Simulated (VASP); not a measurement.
# CsVI3 (P6_3/mmc) in VASP: single point with r2SCAN

Aim: the single point of CsVI3 with r2SCAN.

Program: VASP 6.6.1. These are calculated values, not measurements. Logs are shortened: lines on timing, memory, paths and dates and some standing lists are left out, and cuts for length are marked.

**1. The cell of the first run**

It takes space group P6_3/mmc (No. 194, hexagonal). The conventional cell has a = 8.124 Å, b = 8.124 Å, c = 6.774 Å, α = 90.00°, β = 90.00°, γ = 120.00°. Within 5.3 Å of Cs (site symmetry -6m2) lie 12 I at 4.06 to 4.10 Å and 6 V at 4.99 Å. Within 3.8 Å of V (site symmetry -3m) lie 6 I at 2.92 Å and 2 V at 3.39 Å. Within 3.8 Å of I (site symmetry mm2) lie 2 V at 2.92 Å.

**2. Single point, r2SCAN**

Input file POSCAR:

```
CsVI3
1.0
    8.1240000000      0.0000000000      0.0000000000
   -4.0620000000      7.0355903800      0.0000000000
    0.0000000000      0.0000000000      6.7740000000
Cs V I
2 2 6
Direct
    0.3333333300      0.6666666700      0.2500000000
    0.6666666700      0.3333333300      0.7500000000
    0.0000000000      0.0000000000      0.0000000000
    0.0000000000      0.0000000000      0.5000000000
    0.1690000000      0.8310000000      0.7500000000
    0.3380000000      0.1690000000      0.2500000000
    0.1690000000      0.3380000000      0.7500000000
    0.8310000000      0.1690000000      0.2500000000
    0.6620000000      0.8310000000      0.7500000000
    0.8310000000      0.6620000000      0.2500000000
```

Input file INCAR.step1:

```
  PREC = Accurate
  ENCUT = 520
  ISMEAR = -1
  SIGMA = 0.05
  LREAL = F
  LASPH = T
  NELM = 100
  NBANDS = 54
  GGA = PE
  ALGO = Normal
  EDIFF = 1E-4
  LWAVE = T
  LCHARG = F
```

Input file INCAR.step2:

```
  PREC = Accurate
  ENCUT = 520
  EDIFF = 1E-6
  ISMEAR = -1
  SIGMA = 0.05
  LREAL = F
  LASPH = T
  NELM = 100
  ALGO = Normal
  ISIF = 2
  LWAVE = F
  LCHARG = F
  METAGGA = R2SCAN
  LMIXTAU = T
  NBANDS = 54
  ISTART = 1
```

Input file KPOINTS:

```
regular mesh
0
Gamma
  5 5 5
```

Potentials or basis: VASP PAW PBE potentials, release 64 (Cs_sv, V_sv, I).

On the command line:

```console
> cat potpaw_PBE.64/Cs_sv/POTCAR potpaw_PBE.64/V_sv/POTCAR potpaw_PBE.64/I/POTCAR > POTCAR
> cp INCAR.step1 INCAR
> mpirun -np 1 vasp_std > vasp.out
> cp INCAR.step2 INCAR
> mpirun -np 1 vasp_std > vasp.out
```

OUTCAR:

```text
PREC = Accurate
   ENCUT = 520
   EDIFF = 1E-6
   ISMEAR = -1
   LREAL = F
   LASPH = T
   NELM = 100
   ISIF = 2
   METAGGA = R2SCAN
   ISTART = 1

 ion  position               nearest neighbor table
   1  0.333  0.667  0.250-
   2  0.667  0.333  0.750-
   3  0.000  0.000  0.000-   7 2.92  10 2.92   8 2.92   5 2.92   9 2.92   6 2.92
   4  0.000  0.000  0.500-   7 2.92  10 2.92   8 2.92   5 2.92   9 2.92   6 2.92
   5  0.169  0.831  0.750-   3 2.92   4 2.92
   6  0.338  0.169  0.250-   3 2.92   4 2.92
   7  0.169  0.338  0.750-   3 2.92   4 2.92
   8  0.831  0.169  0.250-   3 2.92   4 2.92
   9  0.662  0.831  0.750-   3 2.92   4 2.92
  10  0.831  0.662  0.250-   3 2.92   4 2.92

  LATTYP: Found a hexagonal cell.
 ALAT       =     8.1240000000
 C/A-ratio  =     0.8338257016

  Lattice vectors:

 A1 = (   8.1240000000,   0.0000000000,   0.0000000000)
 A2 = (  -4.0620000000,   7.0355903800,   0.0000000000)
 A3 = (   0.0000000000,   0.0000000000,   6.7740000000)

Analysis of symmetry for initial positions (statically):
=====================================================================
 Subroutine PRICEL returns:
 Original cell was already a primitive cell.

 Routine SETGRP: Setting up the symmetry group for a
 hexagonal supercell.

 Subroutine GETGRP returns: Found 24 space group operations
 (whereof 12 operations were pure point group operations)
 out of a pool of 24 trial point group operations.

The static configuration has the point symmetry D_3d.
 The point group associated with its full space group is D_6h.

Analysis of symmetry for dynamics (positions and initial velocities):
=====================================================================
 Subroutine PRICEL returns:
 Original cell was already a primitive cell.

 Routine SETGRP: Setting up the symmetry group for a
 hexagonal supercell.

 Subroutine GETGRP returns: Found 24 space group operations
 (whereof 12 operations were pure point group operations)
 out of a pool of 24 trial point group operations.

The dynamic configuration has the point symmetry D_3d.
 The point group associated with its full space group is D_6h.

 Subroutine INISYM returns: Found 24 space group operations
 (whereof 12 operations are pure point group operations),
 and found     1 'primitive' translations

----------------------------------------------------------------------------------------

                                     Primitive cell

  volume of cell :     387.1824

  direct lattice vectors                    reciprocal lattice vectors
     8.124000000  0.000000000  0.000000000     0.123092073  0.071067241  0.000000000
    -4.062000000  7.035590380  0.000000000     0.000000000  0.142134483  0.000000000
     0.000000000  0.000000000  6.774000000     0.000000000  0.000000000  0.147623265

  length of vectors
     8.124000000  8.124000000  6.774000000     0.142134483  0.142134483  0.147623265

  position of ions in fractional coordinates (direct lattice)
     0.333333330  0.666666670  0.250000000
     0.666666670  0.333333330  0.750000000
     0.000000000  0.000000000  0.000000000
     0.000000000  0.000000000  0.500000000
     0.169000000  0.831000000  0.750000000
     0.338000000  0.169000000  0.250000000
     0.169000000  0.338000000  0.750000000
     0.831000000  0.169000000  0.250000000
     0.662000000  0.831000000  0.750000000
     0.831000000  0.662000000  0.250000000

  ion indices of the primitive-cell ions
   primitive index   ion index
                 1           1
                 2           2
                 3           3
                 4           4
                 5           5
                 6           6
                 7           7
                 8           8
                 9           9
                10          10

----------------------------------------------------------------------------------------

 KPOINTS: regular mesh

Automatic generation of k-mesh.
 Grid dimensions read from file:
 generate k-points for:    5    5    5

 Generating k-lattice:

  Cartesian coordinates                     Fractional coordinates (reciprocal lattice)
     0.024618415  0.014213448  0.000000000     0.200000000  0.000000000  0.000000000
     0.000000000  0.028426897  0.000000000     0.000000000  0.200000000  0.000000000
     0.000000000  0.000000000  0.029524653     0.000000000  0.000000000  0.200000000

  Length of vectors
     0.028426897  0.028426897  0.029524653

  Shift w.r.t. Gamma in fractional coordinates (k-lattice)
     0.000000000  0.000000000  0.000000000

 Subroutine IBZKPT returns following result:
 ===========================================

 Found     15 irreducible k-points:

 Following reciprocal coordinates:
            Coordinates               Weight
  0.000000  0.000000  0.000000      1.000000
  0.200000 -0.000000  0.000000      6.000000
  0.400000  0.000000  0.000000      6.000000
  0.200000  0.200000  0.000000      6.000000
  0.400000  0.200000  0.000000      6.000000
  0.000000  0.000000  0.200000      2.000000
  0.200000 -0.000000  0.200000     12.000000
  0.400000  0.000000  0.200000     12.000000
  0.200000  0.200000  0.200000     12.000000
  0.400000  0.200000  0.200000     12.000000
  0.000000  0.000000  0.400000      2.000000
  0.200000 -0.000000  0.400000     12.000000
  0.400000  0.000000  0.400000     12.000000
  0.200000  0.200000  0.400000     12.000000
  0.400000  0.200000  0.400000     12.000000
   k-points           NKPTS =     15   k-points in BZ     NKDIM =     15   number of bands    NBANDS=     54
   number of dos      NEDOS =    301   number of ions     NIONS =     10
   total plane-waves  NPLWV = 180000
   dimension x,y,z NGX =    60 NGY =   60 NGZ =   50
   dimension x,y,z NGXF=   120 NGYF=  120 NGZF=  100
   ions per type =               2   2   6
   NGX,Y,Z   is equivalent  to a cutoff of  12.28, 12.28, 12.27 a.u.
   NGXF,Y,Z  is equivalent  to a cutoff of  24.56, 24.56, 24.54 a.u.
 SYSTEM =  unknown system
   PREC   = accura    normal or accurate (medium, high low for compatibility)
   ISTART =      1    job   : 0-new  1-cont  2-samecut
   ICHARG =      0    charge: 1-file 2-atom 10-const
   ISPIN  =      1    spin polarized calculation?
   LNONCOLLINEAR =      F non collinear calculations
   LSORBIT =      F    spin-orbit coupling
   LASPH  =      T    aspherical Exc in radial PAW
   ENCUT  =  520.0 eV  38.22 Ry    6.18 a.u.  15.11 15.11 12.60*2*pi/ulx,y,z
   NELM   =    100;   NELMIN=  2; NELMDL=  0     # of ELM steps
   EDIFF  = 0.1E-05   stopping-criterion for ELM
   LREAL  =      F    real-space projection
   EDIFFG = 0.1E-04   stopping-criterion for IOM
   NSW    =      0    number of steps for IOM
   IBRION =     -1    ionic relax: 0-MD 1-quasi-New 2-CG
   NFREE  =      0    steps in history (QN), initial steepest desc. (CG)
   ISIF   =      2    stress and relaxation
   ISYM   =      2    0-nonsym 1-usesym 2-fastsym
   POTIM  = 0.5000    time-step for ionic-motion
   TEBEG  =    0.0;   TEEND  =   0.0 temperature during run
   PSTRESS=    0.0 pullay stress
   NELECT =      86.0000    total number of electrons
   NUPDOWN=      -1.0000    fix difference up-down
   EMIN   =  10.00;   EMAX   =-10.00  energy-range for DOS
   EFERMI =   0.00;   METHOD = LEGACY
   ISMEAR =    -1;   SIGMA  =   0.05  broadening in eV -4-tet -1-fermi 0-gaus
   EFERMI_NEDOS =   21; number of points for ismear=-14 and -15
   IALGO  =     38    algorithm
   IMIX   =      4    mixing-type and parameters
     AMIX     =   0.40;   BMIX     =  1.00
     AMIX_MAG =   1.60;   BMIX_MAG =  1.00
  volume/ion in A,a.u.               =      38.72       261.28
  Fermi-wavevector in a.u.,A,eV,Ry     =   0.991446  1.873561 13.374055  0.982965
  Thomas-Fermi vector in A             =   2.123188
   LORBIT       =      0    0 simple, 1 ext, 2 COOP (PROOUT), +10 PAW based schemes
   METAGGA = R2SCAN    functional components
   LHFCALC =     F    Hartree Fock is set to
   AEXX    =    0.0000 exact exchange contribution
   IVDW    =     0    specifies the selected vdW correction
   LEPSILON=     F    determine dielectric tensor
   LRPA    =     F    only Hartree local field effects (RPA)
 non-spin polarized calculation
  energy-cutoff  :      520.00
  volume of cell :      387.18
 maximum number of plane-waves:     10454
   NGX = 31   NGY = 31   NGZ = 25

 number of electron      85.9999986 magnetization

 Free energy of the ion-electron system (eV)
  ---------------------------------------------------
  ext. energy  EPLUGINS =         0.00000000
  ---------------------------------------------------
  free energy    TOTEN  =      -233.51199976 eV

  energy without entropy =     -233.27389999  energy(sigma->0) =     -233.39294987

 E-fermi :   4.1485     XC(G=0):  -8.7060

 val. band max:        4.1394127644   @ k =   0.4000   0.2000   0.0000
 cond. band min:       4.1512532775   @ k =   0.2000   0.2000   0.4000
 fundamental gap:      0.0118405132
 Fermi energy:         4.1485416163

 k-point     1 :       0.0000    0.0000    0.0000
  band No.  band energies     occupation
      1     -63.1211      2.00000
      2     -63.1180      2.00000
      3     -35.9209      2.00000
      4     -35.8745      2.00000
      5     -35.8680      2.00000
      6     -35.8679      2.00000
[... 46 lines left out ...]
     53       7.3682      0.00000
     54       7.5187      0.00000

 k-point     2 :       0.2000   -0.0000    0.0000
  band No.  band energies     occupation
      1     -63.1211      2.00000
      2     -63.1180      2.00000
      3     -35.9209      2.00000
      4     -35.8745      2.00000
      5     -35.8680      2.00000
      6     -35.8679      2.00000
[... 46 lines left out ...]
     53       7.6216      0.00000
     54       7.8925      0.00000
[... 682 lines left out ...]
     53       7.8861      0.00000
     54       7.9310      0.00000

 k-point    15 :       0.4000    0.2000    0.4000
  band No.  band energies     occupation
      1     -63.1200      2.00000
      2     -63.1191      2.00000
      3     -35.9049      2.00000
      4     -35.8906      2.00000
      5     -35.8663      2.00000
      6     -35.8662      2.00000
[... 46 lines left out ...]
     53       8.1020      0.00000
     54       8.2563      0.00000

------------------------ aborting loop because EDIFF is reached ----------------------------------------

  FORCE on cell =-STRESS in cart. coord.  units (eV):
  Direction    XX          YY          ZZ          XY          YZ          ZX
  --------------------------------------------------------------------------------------
  -------------------------------------------------------------------------------------
  Total       -3.3298039     -3.3298039     -7.7049919      0.0000000      0.0000000      0.0000000
  in kB      -13.7788695    -13.7788695    -31.8835826      0.0000000      0.0000000      0.0000000
  external PRESSURE =     -19.8137739 kB  Pullay stress =       0.0000000 kB

 VOLUME and BASIS-vectors are now :
 -----------------------------------------------------------------------------
  energy-cutoff  :      520.00
  volume of cell :      387.18
      direct lattice vectors                 reciprocal lattice vectors
     8.124000000  0.000000000  0.000000000     0.123092073  0.071067241  0.000000000
    -4.062000000  7.035590380  0.000000000     0.000000000  0.142134483  0.000000000
     0.000000000  0.000000000  6.774000000     0.000000000  0.000000000  0.147623265

 POSITION                                       TOTAL-FORCE (eV/Angst)
 -----------------------------------------------------------------------------------
     -0.00000      4.69039      1.69350        -0.000000      0.000000      0.000000
      4.06200      2.34520      5.08050        -0.000000      0.000000      0.000000
      0.00000      0.00000      0.00000        -0.000000      0.000000      0.000000
      0.00000      0.00000      3.38700        -0.000000      0.000000      0.000000
     -2.00257      5.84658      5.08050        -0.705864      0.407531      0.000000
      2.05943      1.18901      1.69350        -0.705864     -0.407531      0.000000
     -0.00000      2.37803      5.08050        -0.000000     -0.815061      0.000000
      6.06457      1.18901      1.69350         0.705864     -0.407531      0.000000
      2.00257      5.84658      5.08050         0.705864      0.407531      0.000000
      4.06200      4.65756      1.69350         0.000000      0.815061      0.000000
 -----------------------------------------------------------------------------------
    total drift:                               -0.000047      0.000027     -0.000000

  FREE ENERGIE OF THE ION-ELECTRON SYSTEM (eV)
  ---------------------------------------------------
  free  energy   TOTEN  =      -233.5119997554 eV

  energy  without entropy=     -233.2738999869  energy(sigma->0) =     -233.39294987
```

It took 23 min on 1 thread of Intel Xeon 8481C, shared host; peak memory 0.63 GiB.

What came out:

- Free energy: -233.5120 eV
- Pressure: -2.0 GPa
- Largest force: 0.815 eV/Å
- Band gap on the k mesh: zero (bands 43 and 44 overlap by 0.10 eV)

Forces on the atoms (eV/Å):
```
Cs   0.000  0.000  0.000
Cs   0.000  0.000  0.000
V    0.000  0.000  0.000
V    0.000  0.000  0.000
I   -0.706  0.408  0.000
I   -0.706 -0.408  0.000
I    0.000 -0.815  0.000
I    0.706 -0.408  0.000
I    0.706  0.408  0.000
I    0.000  0.815  0.000
```

Stress tensor (GPa, compression positive):
```
-1.38  0.00  0.00
 0.00 -1.38  0.00
 0.00  0.00 -3.19
```

Caveat: the PAW data sets were made with another functional, which shifts forces and pressure a little; spin-orbit coupling is left out, which moves the levels of the heavy elements; the run has no spin polarisation; semilocal functionals often make such compounds metallic where correlation or magnetic order opens a gap, which also shifts bond lengths.
